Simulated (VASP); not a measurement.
**A VASP study of CuTe (r2SCAN): structure first, properties next**

Wanted: the relaxed cell of CuTe and its properties. The steps: relaxing cell and atoms (r2SCAN), second relaxation, density, ELF and potential (r2SCAN), band structure (r2SCAN), density of states (r2SCAN), vibrations at Γ (r2SCAN), volume scan with r2SCAN, fit for r2SCAN, electric field gradients (r2SCAN) and relaxing the atoms (r2SCAN), changed input. The start is a cell from a database of measured crystal structures.

Calculated with VASP 6.6.1; r2SCAN, no spin polarisation; plane waves and PAW (Cu, Te).

### 1. Starting point

Before any relaxation, the start is as follows. Symmetry: Pmmn, No. 59, orthorhombic system. Conventional cell: a = 3.155 Å, b = 4.092 Å, c = 6.956 Å, α = 90.00°, β = 90.00°, γ = 90.00°. Nearest to Cu lie 4 Te at 2.60 to 2.76 Å and 4 Cu at 2.67 Å. Te has 4 Cu at 2.60 to 2.76 Å and 2 Te at 3.15 Å nearest. Farther neighbours and most contacts between anions are not listed.

### 2. Relaxing cell and atoms (r2SCAN)

The start need not lie at this functional's minimum. ISIF = 3 frees volume, shape and positions, and EDIFFG sets the threshold on forces and stress at which the search stops. r2SCAN adds the kinetic-energy density, costs more than a GGA and is run with LASPH.

The input, INCAR:

```
SYSTEM = CuTe
PREC = Accurate
ENCUT = 400
EDIFF = 1E-06
NELM = 100
ISMEAR = 0
SIGMA = 0.05
LREAL = .FALSE.
ALGO = Normal
METAGGA = R2SCAN
LASPH = .TRUE.
NBANDS = 23
LORBIT = 11
LWAVE = .FALSE.
LCHARG = .FALSE.
KPAR = 4
IBRION = 2
NSW = 60
ISIF = 3
EDIFFG = -0.01
```

The input, POSCAR:

```
CuTe
1.0
    3.1550000000      0.0000000000      0.0000000000
    0.0000000000      4.0920000000      0.0000000000
    0.0000000000      0.0000000000      6.9560000000
Cu Te
2 2
Direct
    0.0000000000      0.5000000000      0.4527000000
    0.5000000000      0.0000000000      0.5473000000
    0.0000000000      0.0000000000      0.2213000000
    0.5000000000      0.5000000000      0.7787000000
```

The input, KPOINTS:

```
Automatic mesh
0
Gamma
6 5 3
0 0 0
```

PAW data sets: Cu and Te (PBE family, release 64).

Command:

```
$ mpirun -np 4 vasp_std
```

The log of the run:

```text
[banner, memory and clock lines left out]
running    4 mpi-ranks, on    1 nodes
 distrk:  each k-point on    1 cores,    4 groups
 distr:  one band on    1 cores,    1 groups

 POSCAR found type information on POSCAR CuTe
 POSCAR found :  2 types and       4 ions
|                                                                             |
|               ----> ADVICE to this user running VASP <----                  |
|                                                                             |
|     You enforced a specific xc type in the INCAR file but a different       |
|     [... a line on the potential file left out ...]
|     I HOPE YOU KNOW WHAT YOU ARE DOING!                                     |
|                                                                             |

 LDA part: xc-table for (None), standard interpolation
 POSCAR, INCAR and KPOINTS ok, starting setup
 FFT: planning ... GRIDC
 FFT: planning ... GRID_SOFT
 FFT: planning ... GRID
 WAVECAR not read
 entering main loop
       N       E                     dE             d eps       ncg     rms          rms(c)
DAV:   1     0.158342074397E+03    0.15834E+03   -0.12548E+04  1104   0.144E+03
DAV:   2    -0.636157001994E+02   -0.22196E+03   -0.21266E+03  1104   0.308E+02
DAV:   3    -0.787768181002E+02   -0.15161E+02   -0.14563E+02  1442   0.106E+02
DAV:   4    -0.792981087406E+02   -0.52129E+00   -0.52046E+00  1396   0.177E+01
DAV:   5    -0.793208410939E+02   -0.22732E-01   -0.22732E-01  1708   0.368E+00    0.138E+01
DAV:   6    -0.747534541024E+02    0.45674E+01   -0.32042E+01  1286   0.151E+02    0.110E+01
DAV:   7    -0.726414669884E+02    0.21120E+01   -0.67543E+00  1436   0.798E+01    0.445E+00
DAV:   8    -0.727685811234E+02   -0.12711E+00   -0.16292E+00  1782   0.313E+01    0.287E+00
DAV:   9    -0.726763366984E+02    0.92244E-01   -0.47238E-01  1578   0.193E+01    0.100E+00
DAV:  10    -0.726872517254E+02   -0.10915E-01   -0.46011E-02  1626   0.597E+00    0.710E-01
DAV:  11    -0.726807429076E+02    0.65088E-02   -0.18994E-02  1400   0.421E+00    0.228E-01
DAV:  12    -0.726809699200E+02   -0.22701E-03   -0.32886E-03  1726   0.501E-01    0.822E-02
DAV:  13    -0.726809848524E+02   -0.14932E-04   -0.83905E-05  1288   0.742E-02    0.587E-02
DAV:  14    -0.726810117239E+02   -0.26872E-04   -0.97132E-05  1614   0.315E-01    0.604E-02
DAV:  15    -0.726809828917E+02    0.28832E-04   -0.87952E-05  1302   0.289E-01    0.450E-02
DAV:  16    -0.726809818084E+02    0.10833E-05   -0.10243E-05  1664   0.241E-02    0.280E-02
DAV:  17    -0.726809818249E+02   -0.16566E-07   -0.35436E-07   671   0.625E-03
   1 F= -.72680982E+02 E0= -.72679603E+02  d E =-.726810E+02
 curvature:   0.00 expect dE= 0.000E+00 dE for cont linesearch  0.000E+00
 trial: gam= 0.00000 g(F)=  0.143E-01 g(S)=  0.151E-01 ort = 0.000E+00 (trialstep = 0.100E+01)
 search vector abs. value=  0.295E-01
 bond charge predicted
       N       E                     dE             d eps       ncg     rms          rms(c)
DAV:   1    -0.728004211743E+02   -0.11944E+00   -0.25472E+00  1529   0.250E+01    0.273E+00
DAV:   2    -0.727685209883E+02    0.31900E-01   -0.95128E-01  1343   0.290E+01    0.158E+00
DAV:   3    -0.727088919886E+02    0.59629E-01   -0.24077E-01  1371   0.166E+01    0.627E-01
DAV:   4    -0.727050138557E+02    0.38781E-02   -0.23263E-02  1555   0.132E+00    0.253E-01
DAV:   5    -0.727041369919E+02    0.87686E-03   -0.33242E-03  1625   0.173E+00    0.113E-01
DAV:   6    -0.727041586612E+02   -0.21669E-04   -0.59068E-04  1733   0.433E-01    0.393E-02
DAV:   7    -0.727041595062E+02   -0.84491E-06   -0.36561E-05  1768   0.113E-01    0.291E-02
DAV:   8    -0.727041605411E+02   -0.10349E-05   -0.12147E-05  1712   0.535E-02    0.402E-03
DAV:   9    -0.727041605020E+02    0.39042E-07   -0.14896E-06   818   0.284E-02
   2 F= -.72704161E+02 E0= -.72703642E+02  d E =-.231787E-01
[... from here on, the cycles between the ionic steps are left out ...]
   3 F= -.72706605E+02 E0= -.72706104E+02  d E =-.256227E-01
   4 F= -.72720389E+02 E0= -.72719752E+02  d E =-.137847E-01
   5 F= -.72737893E+02 E0= -.72737324E+02  d E =-.312882E-01
   6 F= -.72723652E+02 E0= -.72721777E+02  d E =-.170474E-01
   7 F= -.72739309E+02 E0= -.72738004E+02  d E =-.327044E-01
   8 F= -.72752934E+02 E0= -.72751082E+02  d E =-.136253E-01
   9 F= -.72752956E+02 E0= -.72751101E+02  d E =-.136474E-01
  10 F= -.72764879E+02 E0= -.72763268E+02  d E =-.119228E-01
  11 F= -.72769003E+02 E0= -.72767657E+02  d E =-.160470E-01
  12 F= -.72772858E+02 E0= -.72771701E+02  d E =-.385430E-02
  13 F= -.72773009E+02 E0= -.72771902E+02  d E =-.400608E-02
  14 F= -.72775961E+02 E0= -.72774648E+02  d E =-.295134E-02
  15 F= -.72776116E+02 E0= -.72774724E+02  d E =-.310634E-02
  16 F= -.72776122E+02 E0= -.72774740E+02  d E =-.311244E-02
  17 F= -.72776356E+02 E0= -.72774928E+02  d E =-.234026E-03
  18 F= -.72776407E+02 E0= -.72774940E+02  d E =-.284723E-03
  19 F= -.72776640E+02 E0= -.72775186E+02  d E =-.233331E-03
  20 F= -.72776880E+02 E0= -.72775461E+02  d E =-.473117E-03
  21 F= -.72776882E+02 E0= -.72775457E+02  d E =-.475600E-03
  22 F= -.72776823E+02 E0= -.72775383E+02  d E =-.416218E-03
  23 F= -.72776867E+02 E0= -.72775435E+02  d E =-.460899E-03
  24 F= -.72776881E+02 E0= -.72775452E+02  d E =-.474100E-03
  25 F= -.72777009E+02 E0= -.72775612E+02  d E =-.128665E-03
  26 F= -.72777250E+02 E0= -.72775948E+02  d E =-.369302E-03
  27 F= -.72777047E+02 E0= -.72775908E+02  d E =-.166694E-03
  28 F= -.72777283E+02 E0= -.72776039E+02  d E =-.402710E-03
  29 F= -.72777363E+02 E0= -.72776153E+02  d E =-.798459E-04
  30 F= -.72777545E+02 E0= -.72776424E+02  d E =-.261333E-03
  31 F= -.72777589E+02 E0= -.72776556E+02  d E =-.305407E-03
  32 F= -.72777627E+02 E0= -.72776573E+02  d E =-.343245E-03
  33 F= -.72777681E+02 E0= -.72776629E+02  d E =-.545578E-04
  34 F= -.72777739E+02 E0= -.72776689E+02  d E =-.112287E-03
  35 F= -.72777737E+02 E0= -.72776688E+02  d E =-.110346E-03
 curvature:  -1.81 expect dE=-0.143E-03 dE for cont linesearch -0.459E-06
 trial: gam= 0.65809 g(F)=  0.306E-05 g(S)=  0.764E-04 ort = 0.770E-05 (trialstep = 0.775E+00)
 search vector abs. value=  0.191E-03
 bond charge predicted
       N       E                     dE             d eps       ncg     rms          rms(c)
DAV:   1    -0.727790586470E+02   -0.13220E-02   -0.21426E-02  1287   0.331E+00    0.304E-01
DAV:   2    -0.727785198636E+02    0.53878E-03   -0.12756E-02  1293   0.365E+00    0.177E-01
DAV:   3    -0.727777546620E+02    0.76520E-03   -0.31344E-03  1314   0.193E+00    0.576E-02
DAV:   4    -0.727777367674E+02    0.17895E-04   -0.20874E-04  1497   0.128E-01    0.326E-02
DAV:   5    -0.727777350697E+02    0.16977E-05   -0.93952E-06  1640   0.617E-02    0.197E-02
DAV:   6    -0.727777401557E+02   -0.50860E-05   -0.45438E-06  1389   0.226E-02    0.901E-03
DAV:   7    -0.727777402431E+02   -0.87445E-07   -0.76133E-07   696   0.241E-02
  36 F= -.72777740E+02 E0= -.72776710E+02  d E =-.329444E-05
 trial-energy change:   -0.000003  1 .order   -0.000038   -0.000065   -0.000011
 step:   0.9332(harm=  0.9332)  dis= 0.00118  next Energy=   -72.777776 (dE=-0.394E-04)
 reached required accuracy - stopping structural energy minimisation
```

Wall time 11 min (4 MPI ranks of Intel Xeon Platinum 8124M at 3.00GHz (Skylake/Cascade Lake), shared host); peak memory 0.9 GiB; 42 min of CPU time.

The logs omit lines about the potential files and the build; timing stands in the text.

From OUTCAR (step 2):

```text
ion  position               nearest neighbor table
   1  0.000  0.500  0.453-   3 2.60   3 2.60   2 2.67   2 2.67   2 2.67   2 2.67   4 2.76   4 2.76

  LATTYP: Found a simple orthorhombic cell.
 ALAT       =     3.1550000000
 B/A-ratio  =     1.2969889065
 C/A-ratio  =     2.2047543582

 Subroutine GETGRP returns: Found  8 space group operations
 (whereof  4 operations were pure point group operations)

The static configuration has the point symmetry C_2v.
 The point group associated with its full space group is D_2h.

 Found     24 irreducible k-points:

   k-points           NKPTS =     24   k-points in BZ     NKDIM =     24   number of bands    NBANDS=     23

   dimension x,y,z NGX =    24 NGY =   28 NGZ =   48
   dimension x,y,z NGXF=    48 NGYF=   56 NGZF=   96

   ENCUT  =  400.0 eV  29.40 Ry    5.42 a.u.   5.15  6.67 11.34*2*pi/ulx,y,z

   NELECT =      34.0000    total number of electrons

 k-points in reciprocal lattice and weights: Automatic mesh
   0.00000000  0.00000000  0.00000000       0.011
   0.16666667  0.00000000  0.00000000       0.022
   0.33333333  0.00000000  0.00000000       0.022
   0.50000000  0.00000000  0.00000000       0.011
   0.00000000  0.20000000  0.00000000       0.022
   0.16666667  0.20000000  0.00000000       0.044
   0.33333333  0.20000000  0.00000000       0.044
   0.50000000  0.20000000  0.00000000       0.022
   0.00000000  0.40000000  0.00000000       0.022
[...]
0.33333333  0.40000000  0.33333333       0.089
   0.50000000  0.40000000  0.33333333       0.044

 average (electrostatic) potential at core
       1 -71.2439       2 -71.2439       3 -94.0392       4 -94.0392

 E-fermi :   5.4468

 k-point     1 :       0.0000    0.0000    0.0000
  band No.  band energies     occupation
    ...
     11       2.7874      2.00000
     12       3.2004      2.00000
     13       3.5656      2.00000
     14       3.6756      2.00000
     15       4.6178      2.00000
     16       6.0645      0.00000
     17       6.2168      0.00000
     18       7.8889      0.00000
     19       8.2207      0.00000
     20       8.9029      0.00000
    ...

 k-point     2 :       0.1667    0.0000    0.0000
  band No.  band energies     occupation
    ...
     12       3.0311      2.00000
     13       3.1991      2.00000
     14       4.3260      2.00000
     15       4.3607      2.00000
     16       4.9465      2.00000
     17       5.7542      0.00000
     18       6.1804      0.00000
     19       8.6074      0.00000
     20       9.1683      0.00000
     21      10.8054      0.00000
    ...

 k-point     3 :       0.3333    0.0000    0.0000
  band No.  band energies     occupation
    ...
     13       3.1412      2.00000
     14       3.1701      2.00000
     15       3.9327      2.00000
     16       5.1149      2.00000
     17       5.2251      2.00000
     18       6.3599      0.00000
     19       9.0316      0.00000
     20       9.4610      0.00000
     21       9.9703      0.00000
     22      11.8451      0.00000
    ...

  Total       -0.0316052      0.0321027     -0.0023967      0.0000000      0.0000000      0.0000000
  in kB       -0.5253752      0.5336460     -0.0398398      0.0000000      0.0000000      0.0000000
  external PRESSURE =      -0.0105230 kB  Pullay stress =       0.0000000 kB

  energy-cutoff  :      400.00
  volume of cell :       96.38
      direct lattice vectors                 reciprocal lattice vectors
     3.357207189  0.000000000  0.000000000     0.297866633  0.000000000  0.000000000
     0.000000000  3.989021672  0.000000000     0.000000000  0.250688034  0.000000000
     0.000000000  0.000000000  7.197048777     0.000000000  0.000000000  0.138945842

 POSITION                                       TOTAL-FORCE (eV/Angst)
 -----------------------------------------------------------------------------------
      0.00000      1.99451      3.39774         0.000000      0.000000      0.003908
      1.67860      0.00000      3.79931         0.000000      0.000000     -0.003908
      0.00000      0.00000      1.74419         0.000000      0.000000     -0.006228
      1.67860      1.99451      5.45285         0.000000      0.000000      0.006228
 -----------------------------------------------------------------------------------
    total drift:                                0.000000      0.000000      0.000000

  FREE ENERGIE OF THE ION-ELECTRON SYSTEM (eV)
  ---------------------------------------------------
  free  energy   TOTEN  =       -72.7777402431 eV

  energy  without entropy=      -72.7756789626  energy(sigma->0) =      -72.77670960

 reached required accuracy - stopping structural energy minimisation

 total charge
# of ion       s       p       d       tot
------------------------------------------
    1        0.405   0.401   9.227  10.033
    2        0.405   0.401   9.227  10.033
    3        1.395   1.934   0.053   3.382
    4        1.395   1.934   0.053   3.382
--------------------------------------------------
tot          3.600   4.670  18.561  26.830

[... 3 further parts left out ...]
```

CONTCAR:

```
CuTe
   1.00000000000000
     3.3572071888545167    0.0000000000000000    0.0000000000000000
     0.0000000000000000    3.9890216719874951    0.0000000000000000
     0.0000000000000000    0.0000000000000000    7.1970487769644018
  Cu              Te
     2     2
Direct
     0.0000000000000000    0.5000000000000000    0.4721012135776103
     0.5000000000000000    0.0000000000000000    0.5278987864223899
     0.0000000000000000    0.0000000000000000    0.2423486150288723
     0.5000000000000000    0.5000000000000000    0.7576513849711278
```

This run has no spin polarisation, although Cu can carry a moment. The k-mesh is coarse for a metal. The PAW data sets were made with PBE, which is usual practice but a small mismatch for other functionals. The run keeps the 8 symmetry operations of its start, so it cannot find a distortion of lower symmetry.

Step by step (22 of 36):

```csv
step,energy less that of the first step (eV),largest force (eV/Å),pressure (GPa),volume (Å³)
1,0.0000,0.3722,-0.59,89.80
3,-0.0256,0.1745,1.39,88.35
4,-0.0394,0.2180,1.36,89.15
6,-0.0427,0.4893,0.74,94.39
8,-0.0720,0.2407,-0.80,94.76
9,-0.0720,0.2388,-0.71,94.80
11,-0.0880,0.0784,0.41,93.97
13,-0.0920,0.0557,0.03,94.68
14,-0.0950,0.0432,0.02,94.84
16,-0.0951,0.0534,-0.01,94.89
18,-0.0954,0.0073,0.12,94.88
19,-0.0957,0.0080,0.09,95.09
21,-0.0959,0.0295,-0.15,95.62
23,-0.0959,0.0222,-0.07,95.48
24,-0.0959,0.0248,-0.09,95.55
26,-0.0963,0.0124,0.02,95.84
28,-0.0963,0.0308,0.08,95.98
29,-0.0964,0.0294,0.07,96.07
31,-0.0966,0.0145,-0.03,96.93
33,-0.0967,0.0147,-0.01,96.66
34,-0.0968,0.0045,-0.05,96.56
36,-0.0968,0.0062,0.00,96.38
```

```csv
"conventional cell, symmetrised",before,after,change
a (Å),3.155,3.357,+6.4 %
b (Å),4.092,3.989,-2.5 %
c (Å),6.956,7.197,+3.5 %
volume (Å³/atom),22.45,24.10,+7.3 %
```

The atoms that moved most (Å, as changes of fractional coordinates times the final cell):

```csv
atom,dx,dy,dz,length
Te3,0.000,0.000,0.151,0.151
Te4,0.000,0.000,-0.151,0.151
Cu2,0.000,0.000,-0.140,0.140
Cu1,0.000,0.000,0.140,0.140
```

The relaxed structure:

```xyz
4
Lattice="3.3572 0.0000 0.0000 0.0000 3.9890 0.0000 0.0000 0.0000 7.1970" Properties=species:S:1:pos:R:3 pbc="T T T"
Cu    0.0000    1.9945    3.3977
Cu    1.6786    0.0000    3.7993
Te    0.0000    0.0000    1.7442
Te    1.6786    1.9945    5.4529
```

Numbers from this step:

* electrons: 34
* bands: 23
* irreducible k-points: 24
* symmetry operations: 8
* free energy (TOTEN): -72.7777 eV
* energy at zero smearing: -72.7767 eV
* Fermi energy: 5.447 eV
* pressure: -0.001052 GPa
* metallic: yes
* SCF cycles over all ionic steps: 288

It ends with a largest force of 0.006 eV/Å and a pressure of 0.00 GPa. The volume lies +7.3 % from that of the database's start.

[end of part 1 of 6]

[Lines on the potential files, build, host, timing and source positions are cut from VASP's logs without a mark.]

[Logs are printed without paths, hosts, clocks, repeated set-up lines and the standing remarks that a program may print on its own settings, such as how far it seeks lower states.]

[Hosts, paths, dates, database ids (printed as entryN), source tags and the programs' standing remarks are cut or masked in the printed files.]

[A measured line is paired with the nearest computed mode of its activity, which favours agreement.]

[In band tables of VASP the shares of atoms and orbitals are scaled to a sum of 1 inside the atoms' spheres.]
